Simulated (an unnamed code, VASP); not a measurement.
# Cross-check of SnS2 between VASP and the unnamed code

One calculation is typed for both programs; each brings its own data sets and cutoff. How far apart do they land? The cell is taken from a series of runs on this material, whose earlier steps may have relaxed or scaled it; both programs get it as it stands.

Main program and level: unnamed code; plane waves, with VASP 6.6.1 beside it; single point at PBE.

**1. Set-up**

The structure is trigonal, space group P-3m1 (No. 164). Conventional cell: a = 3.702 Å, b = 3.702 Å, c = 6.947 Å, α = 90.00°, β = 90.00°, γ = 120.00°. Sn has 6 S at 2.60 Å nearest. Nearest to S lie 3 Sn at 2.60 Å. Farther neighbours and most contacts between anions are not listed.

**2. The unnamed code: single point, PBE**

The unnamed code runs on its default PAW (the set named soft_2) files.

With cell and atoms fixed, the geometry can't cause a difference; cores, projectors, grids and the points listed under the comparison can.

Contents of input.yaml:

```yaml
crystal:
  lattice:
    - [3.70160981, 0.0, 0.0]
    - [-1.8508049, 3.20568813, 0.0]
    - [0.0, 0.0, 6.94720323]
  atoms:
    - { symbol: Sn, position: [0.0, 0.0, 0.0] }
    - { symbol: S, position: [0.66666667, 0.33333333, 0.78723939] }
    - { symbol: S, position: [0.33333333, 0.66666667, 0.21276061] }
hamiltonian:
  xc: pbe
  pseudopotentials: { kind: paw }
kpoints:
  mp_grid: { grid: [8, 8, 4] }
scf:
  occupations: { method: gaussian, width: 0.03 }
  n_extra_bands: 4
output:
  forces: true
  stress: true
  eigenvalues: true
```

Run with:

```sh
$ dft run input.yaml --threads 2 --pin off --max-ram 4608MiB --backend cpu --events-out ev --progress --plain --runs-dir out
```

Numbers of over 12 decimals in the logs are rounded to 6 here.

The program printed:

```text
scf.n_extra_bands = 4 over 13 filled bands (N_el = 26.0): the run solves 17 bands
Engine: dft, aarch64-unknown-linux-gnu
Pseudopotentials: kind: paw
Pseudopotential: Sn, paw, valence charge 14, recommended cutoff 420 eV (normal), Sn.paw
Pseudopotential: S, paw, valence charge 6, recommended cutoff 420 eV (normal), S.paw
Functional definition: PBE
  parameter kappa = 0.804
  parameter beta = 0.066725
  exchange = pbe_x(kappa = kappa, mu = beta*pi^2/3)
  correlation = pbe_c(beta = beta)
Crystal: 3 atoms, lattice volume = 82.437 Å³
Basis set: ecut = 420 eV, 1607 PW (Γ), exchange–correlation on 50×50×96 points (8 copies of the dense FFT grid, shifted against one another)
Bands: 17, of which v1, the nominal top of the filled ones, is band 13 counted from 1 (12 counted from 0)
Symmetry: 12 space group operations
Space group: P-3m1 (ITA 164), of the structure as read, at distance tolerance 4.4e-5 Å
k-points: 35 of 256
Non-local potential: Sn, projectors of the file, l = 0: 2, l = 1: 2, l = 2: 2, l = 3: 2
Non-local potential: S, projectors of the file, l = 0: 2, l = 1: 2, l = 2: 2
PAW form: soft (Blöchl's): semilocal exchange-correlation on the pseudo side does not see the compensation charge
PAW one-centre angular grid: Sn, 590 points (default); XC on 64 Gauss nodes
PAW one-centre angular grid: S, 110 points (default); XC on 64 Gauss nodes
Initial density: superposition of atomic densities (neutral atoms: chi_scale 0, normalization atom), corrected by the library's trained network
Initial wavefunctions: pseudopotential atomic-orbital guess
Functional: x = pbe(κ = 0.804, μ = 0.219515), c = pbe(β = 0.066725)
SCF iter   1: F=—  HF=-7829.485209 eV  |F-HF|=—  |Δ(HF+E_count)|=         —  Δρ=1.38e-3  dr2=2.15e-3  ethr=1.77e-3  ⟨swp⟩=6.4  Hψ=3560  notcnv=0
preconditioner: auto → Resta (q_TF=auto, 2.251 Å⁻¹)  ε∞=2.7  [insulator: Δε(μ)=1.536 eV  Ē_g=15.885 eV  σ=0.030 eV  W_gap=1.00  n_scr=22 (ndim 8)  ℏωp=20.9 eV  f_vac=0.178  D(μ)=0.00/eV (n_scr^D=0)  ε∞_Penn≈2.7]
SCF iter   2: F=—  HF=-7829.484449 eV  |F-HF|=—  |Δ(HF+E_count)|=   7.60e-4  Δρ=7.34e-4  dr2=4.02e-4  ethr=8.28e-6  ⟨swp⟩=2.3  Hψ=1330  notcnv=0
SCF iter   3: F=—  HF=-7829.484583 eV  |F-HF|=—  |Δ(HF+E_count)|=   1.34e-4  Δρ=2.63e-4  dr2=6.32e-5  ethr=1.54e-6  ⟨swp⟩=2.0  Hψ=1050  notcnv=0
SCF iter   4: F=—  HF=-7829.484645 eV  |F-HF|=—  |Δ(HF+E_count)|=   6.26e-5  Δρ=8.87e-5  dr2=8.65e-6  ethr=2.43e-7  ⟨swp⟩=2.0  Hψ=753  notcnv=0
SCF iter   5: F=—  HF=-7829.484655 eV  |F-HF|=—  |Δ(HF+E_count)|=   9.79e-6  Δρ=1.89e-5  dr2=3.23e-7  ethr=3.33e-8  ⟨swp⟩=2.0  Hψ=1050  notcnv=0
SCF iter   6: F=-7829.484656 eV  HF=-7829.484656 eV  |F-HF|=1.45e-10  |Δ(HF+E_count)|=   5.86e-7  Δρ=3.18e-6  dr2=1.43e-8  ethr=3.85e-10  ⟨swp⟩=6.3  Hψ=2846  notcnv=0
SCF 1 converged in 6 iterations: F = -7829.484656 eV  dr2 = 1.43e-8
  greatest PAW one-centre occupation: 0.993 electrons in one spin orbital (limit 2), on the Sn atom at site 0 (counted from 0), in its partial waves of l = 2
SCF converged after 6 iterations
Free energy (F): -7829.484656 eV
Harris-Foulkes:  -7829.484656 eV  (|F-HF|=1.45e-10)
Internal energy: -7829.484656 eV  (E = F + TS)
E sigma→0 (E₀):  -7829.484656 eV
Fermi energy:    4.779571 eV
--- Per-component energies (eV) ---
  E_band       = -177.213502
  E_kinetic    = 399.111803
  E_local      = -2181.672494  (includes V_loc(G=0)·N_el)
  E_nonlocal   = 26.845578
  E_hartree    = 1110.574312
  E_xc         = -574.052316
  E_vxc        = -267.832040  (∫ρ·V_xc dr)
  E_paw        = -5343.127563  (= ΣΔE_a)
  E_vpaw       = -374.810669  (= ΣTr[D̂ρ^β])
  E_aug_tail   = 0.000003  (compensation charges beyond the density's cutoff)
  E_ewald      = -1267.163980
  E_smearing   = -0.000000  (= −TS)
  E_closure    = 0.000000  (closes the sum)
  Σ components = -7829.484656   (vs F -7829.484656, Δ=0.00e0)
--- Forces (eV/Å), atoms counted from 1 ---
  atom   1  Sn    -0.00000000     0.00000000     0.00000000
  atom   2  S      0.00000000    -0.00000000    -0.00264964
  atom   3  S      0.00000000     0.00000000     0.00264964
  max |Σ_I F_I| component: 3.70e-17 eV/Å
--- Stress (GPa, compression-positive) ---
        0.044008       0.000000      -0.000000
        0.000000       0.044008      -0.000000
       -0.000000      -0.000000       0.026842
  P = ⅓ Tr σ = 0.0383 GPa (0.383 kbar)
--- Band table (eV; the first three rows and the last of 35) ---
  k-point 0: bands = [... 9 lower, 3.5363, 3.5982, 3.8928, 3.8928, 6.0668, 7.7987, 9.4224, 9.4224]
  k-point 1: bands = [... 9 lower, 3.5316, 3.5316, 3.9002, 3.9002, 6.3668, 7.7989, 9.4033, 9.4033]
  k-point 2: bands = [... 9 lower, 3.5269, 3.5269, 3.9074, 3.9074, 6.6223, 7.7971, 9.3842, 9.3842]
  k-point 34: bands = [... 9 lower, 0.6556, 1.3112, 3.4273, 3.6454, 6.6886, 9.8286, 9.9054, 11.1139]
```

Elapsed: 2.6 s, on 2 threads of Arm Neoverse N1, shared host; peak memory 0.35 GiB.

The run ends at a pressure of 0.04 GPa, with forces up to 0.0026 eV/Å.

**3. VASP: single point, PBE**

The same cell, functional, mesh and smearing now go to VASP, with its own data sets and cutoff.

Lines of VASP's logs that name or quote its potential files are left out.

Contents of INCAR:

```
SYSTEM = SnS2
PREC = Accurate
ENCUT = 520
EDIFF = 1E-06
NELM = 100
ISMEAR = 0
SIGMA = 0.03
LREAL = .FALSE.
ALGO = Normal
GGA = PE
NBANDS = 19
LORBIT = 11
LWAVE = .FALSE.
LCHARG = .FALSE.
KPAR = 2
ISIF = 2
```

Contents of POSCAR:

```
SnS2
1.0
    3.7016098100      0.0000000000      0.0000000000
   -1.8508049000      3.2056881300      0.0000000000
    0.0000000000      0.0000000000      6.9472032300
Sn S
1 2
Direct
    0.0000000000      0.0000000000      0.0000000000
    0.6666666700      0.3333333300      0.7872393900
    0.3333333300      0.6666666700      0.2127606100
```

Contents of KPOINTS:

```
Automatic mesh
0
Gamma
8 8 4
0 0 0
```

The projector-augmented-wave data sets are Sn_d_GW and S_GW (PBE family, release 64).

Run with:

```sh
$ mpirun -np 2 vasp_std
```

The program printed:

```text
[banner, memory and clock lines left out]
running    2 mpi-ranks, on    1 nodes
 distrk:  each k-point on    1 cores,    2 groups
 distr:  one band on    1 cores,    1 groups

 POSCAR found type information on POSCAR SnS
 POSCAR found :  2 types and       3 ions
 LDA part: xc-table for (Slater+PW92), standard interpolation
 POSCAR, INCAR and KPOINTS ok, starting setup
 FFT: planning ... GRIDC
 FFT: planning ... GRID_SOFT
 FFT: planning ... GRID
 WAVECAR not read
 entering main loop
       N       E                     dE             d eps       ncg     rms          rms(c)
DAV:   1     0.174555094039E+03    0.17456E+03   -0.10855E+04  1942   0.711E+03
DAV:   2     0.513577775871E+01   -0.16942E+03   -0.16436E+03  2304   0.107E+03
DAV:   3    -0.130588215803E+02   -0.18195E+02   -0.17890E+02  2392   0.163E+02
DAV:   4    -0.137214898140E+02   -0.66267E+00   -0.66085E+00  2438   0.243E+01
DAV:   5    -0.137495248412E+02   -0.28035E-01   -0.28029E-01  2236   0.362E+00    0.885E+00
DAV:   6    -0.132424462465E+02    0.50708E+00   -0.11321E+00  2244   0.465E+01    0.525E+00
DAV:   7    -0.132148424151E+02    0.27604E-01   -0.30827E-01  2094   0.877E+00    0.234E+00
DAV:   8    -0.132154624644E+02   -0.62005E-03   -0.39916E-02  1892   0.745E+00    0.345E-01
DAV:   9    -0.132140513316E+02    0.14111E-02   -0.82590E-03  1828   0.331E+00    0.181E-01
DAV:  10    -0.132142331171E+02   -0.18179E-03   -0.16500E-03  2334   0.305E-01    0.319E-02
DAV:  11    -0.132142188989E+02    0.14218E-04   -0.10893E-04  1900   0.110E-01    0.302E-02
DAV:  12    -0.132142309505E+02   -0.12052E-04   -0.27483E-05  1590   0.811E-02    0.539E-03
DAV:  13    -0.132142300893E+02    0.86124E-06   -0.33043E-06  1844   0.473E-02
   1 F= -.13214230E+02 E0= -.13214230E+02  d E =-.329537E-13
```

OUTCAR, selected parts (step 3):

```text
ion  position               nearest neighbor table
   1  0.000  0.000  0.000-   2 2.60   3 2.60   3 2.60   2 2.60   2 2.60   3 2.60
   2  0.667  0.333  0.787-   1 2.60   1 2.60   1 2.60
   3  0.333  0.667  0.213-   1 2.60   1 2.60   1 2.60

  LATTYP: Found a hexagonal cell.
 ALAT       =     3.7016098100
 C/A-ratio  =     1.8768059268

 Subroutine GETGRP returns: Found 12 space group operations
 (whereof 12 operations were pure point group operations)

The static configuration has the point symmetry D_3d.

 Found     35 irreducible k-points:

   k-points           NKPTS =     35   k-points in BZ     NKDIM =     35   number of bands    NBANDS=     19

   dimension x,y,z NGX =    28 NGY =   28 NGZ =   54
   dimension x,y,z NGXF=    56 NGYF=   56 NGZF=  108

   ENCUT  =  520.0 eV  38.22 Ry    6.18 a.u.   6.88  6.88 12.92*2*pi/ulx,y,z

   NELECT =      26.0000    total number of electrons

 k-points in reciprocal lattice and weights: Automatic mesh
   0.00000000  0.00000000  0.00000000       0.004
   0.12500000 -0.00000000  0.00000000       0.023
   0.25000000 -0.00000000  0.00000000       0.023
   0.37500000 -0.00000000  0.00000000       0.023
   0.50000000 -0.00000000  0.00000000       0.012
   0.12500000  0.12500000  0.00000000       0.023
   0.25000000  0.12500000  0.00000000       0.047
   0.37500000  0.12500000  0.00000000       0.047
   0.25000000  0.25000000  0.00000000       0.023
[...]
0.25000000  0.25000000  0.50000000       0.023
   0.37500000  0.25000000  0.50000000       0.023

 average (electrostatic) potential at core
       1 -78.3317       2 -91.7953       3 -91.7953

 E-fermi :   1.8793

 k-point     1 :       0.0000    0.0000    0.0000
  band No.  band energies     occupation
    ...
      9       1.2608      2.00000
     10       1.2608      2.00000
     11       1.3242      2.00000
     12       1.6176      2.00000
     13       1.6176      2.00000
     14       3.7867      0.00000
     15       5.5222      0.00000
     16       7.1435      0.00000
     17       7.1435      0.00000
     18       9.4213      0.00000
    ...

 k-point     2 :       0.1250   -0.0000    0.0000
  band No.  band energies     occupation
    ...
      9       0.1647      2.00000
     10       0.8297      2.00000
     11       1.0155      2.00000
     12       1.3603      2.00000
     13       1.7306      2.00000
     14       4.4080      0.00000
     15       6.1647      0.00000
     16       6.9695      0.00000
     17       7.4844      0.00000
     18       9.9347      0.00000
    ...

 k-point     3 :       0.2500   -0.0000    0.0000
  band No.  band energies     occupation
    ...
      9      -1.2198      2.00000
     10       0.0297      2.00000
     11       0.1936      2.00000
     12       1.4141      2.00000
     13       1.6858      2.00000
     14       4.2873      0.00000
     15       6.4785      0.00000
     16       8.0304      0.00000
     17       8.0569      0.00000
     18       9.1480      0.00000
    ...

  Total       -0.0143747     -0.0143747     -0.0213371     -0.0000000      0.0000000      0.0000000
  in kB       -0.2793743     -0.2793743     -0.4146897     -0.0000000      0.0000000      0.0000000
  external PRESSURE =      -0.3244794 kB  Pullay stress =       0.0000000 kB

  energy-cutoff  :      520.00
  volume of cell :       82.44
      direct lattice vectors                 reciprocal lattice vectors
     3.701609810  0.000000000  0.000000000     0.270152731  0.155972752  0.000000000
    -1.850804900  3.205688130  0.000000000     0.000000000  0.311945504  0.000000000
     0.000000000  0.000000000  6.947203230     0.000000000  0.000000000  0.143942817

 POSITION                                       TOTAL-FORCE (eV/Angst)
 -----------------------------------------------------------------------------------
      0.00000      0.00000      0.00000         0.000000      0.000000      0.000000
      1.85080      1.06856      5.46911         0.000000     -0.000000     -0.000489
     -0.00000      2.13713      1.47809        -0.000000      0.000000      0.000489
 -----------------------------------------------------------------------------------
    total drift:                               -0.000000      0.000000     -0.000000

  FREE ENERGIE OF THE ION-ELECTRON SYSTEM (eV)
  ---------------------------------------------------
  free  energy   TOTEN  =       -13.2142300893 eV

  energy  without entropy=      -13.2142300893  energy(sigma->0) =      -13.21423009

 total charge
# of ion       s       p       d       f       tot
--------------------------------------------------
    1        0.966   0.943  10.168   0.047  12.125
    2        1.355   2.299   0.026   0.000   3.679
    3        1.355   2.299   0.026   0.000   3.679
--------------------------------------------------
tot          3.676   5.540  10.220   0.047  19.483

[... 3 further parts left out ...]
```

The run ends at a pressure of -0.03 GPa, with forces up to 4.9e-4 eV/Å.

**4. Side by side**

Known differences besides the PAW data sets themselves: the cutoff is 420 eV in the unnamed code and 520 eV in VASP; VASP leaves aspherical gradient terms in its spheres out (LASPH is not set), the unnamed code keeps them. Total energies have different zeros and are not compared.

Both answers:

| quantity | unnamed code | VASP | difference |
| --- | --- | --- | --- |
| pressure (GPa) | 0.04 | -0.03 | +0.07 |
| gap on the k mesh (eV) | 1.540 | 1.536 | +0.004 |

At this near-relaxed geometry the largest component of a force difference is 2 meV/Å. The unnamed code's pressure holds a Pulay correction of 0.03 GPa; VASP's holds none.

**5. What moves the difference**

How far does this hang on the set-up? Further runs change one program's set-up at a time, as the table lists.

| run | difference in gap on the k mesh (eV) |
| --- | --- |
| as above | 0.0040 |
| VASP with the data sets Sn_d and S_h and a cutoff of 650 eV | 0.0025 |

**6. Summary of results**

```
difference in gap on the k mesh (single point, PBE) : 0.0040 eV
```

In words: The difference in gap on the k mesh is 0.0040 eV (single point, PBE), within the 0.08 eV picked in this series as the mark of a large difference. For single point, PBE: VASP with the data sets Sn_d and S_h and a cutoff of 650 eV cuts the difference in gap on the k mesh from 0.0040 to 0.0025 eV; whether that points to the cause isn't shown. How closely two codes agree says nothing of how well the functional describes the real material.

[Lines on the potential files, build, host, timing and source positions are cut from VASP's logs without a mark.]

[Logs are printed without paths, hosts, clocks, repeated set-up lines and the standing remarks that a program may print on its own settings, such as how far it seeks lower states.]

[Hosts, paths, dates, database ids (printed as entryN), source tags and the programs' standing remarks are cut or masked in the printed files.]
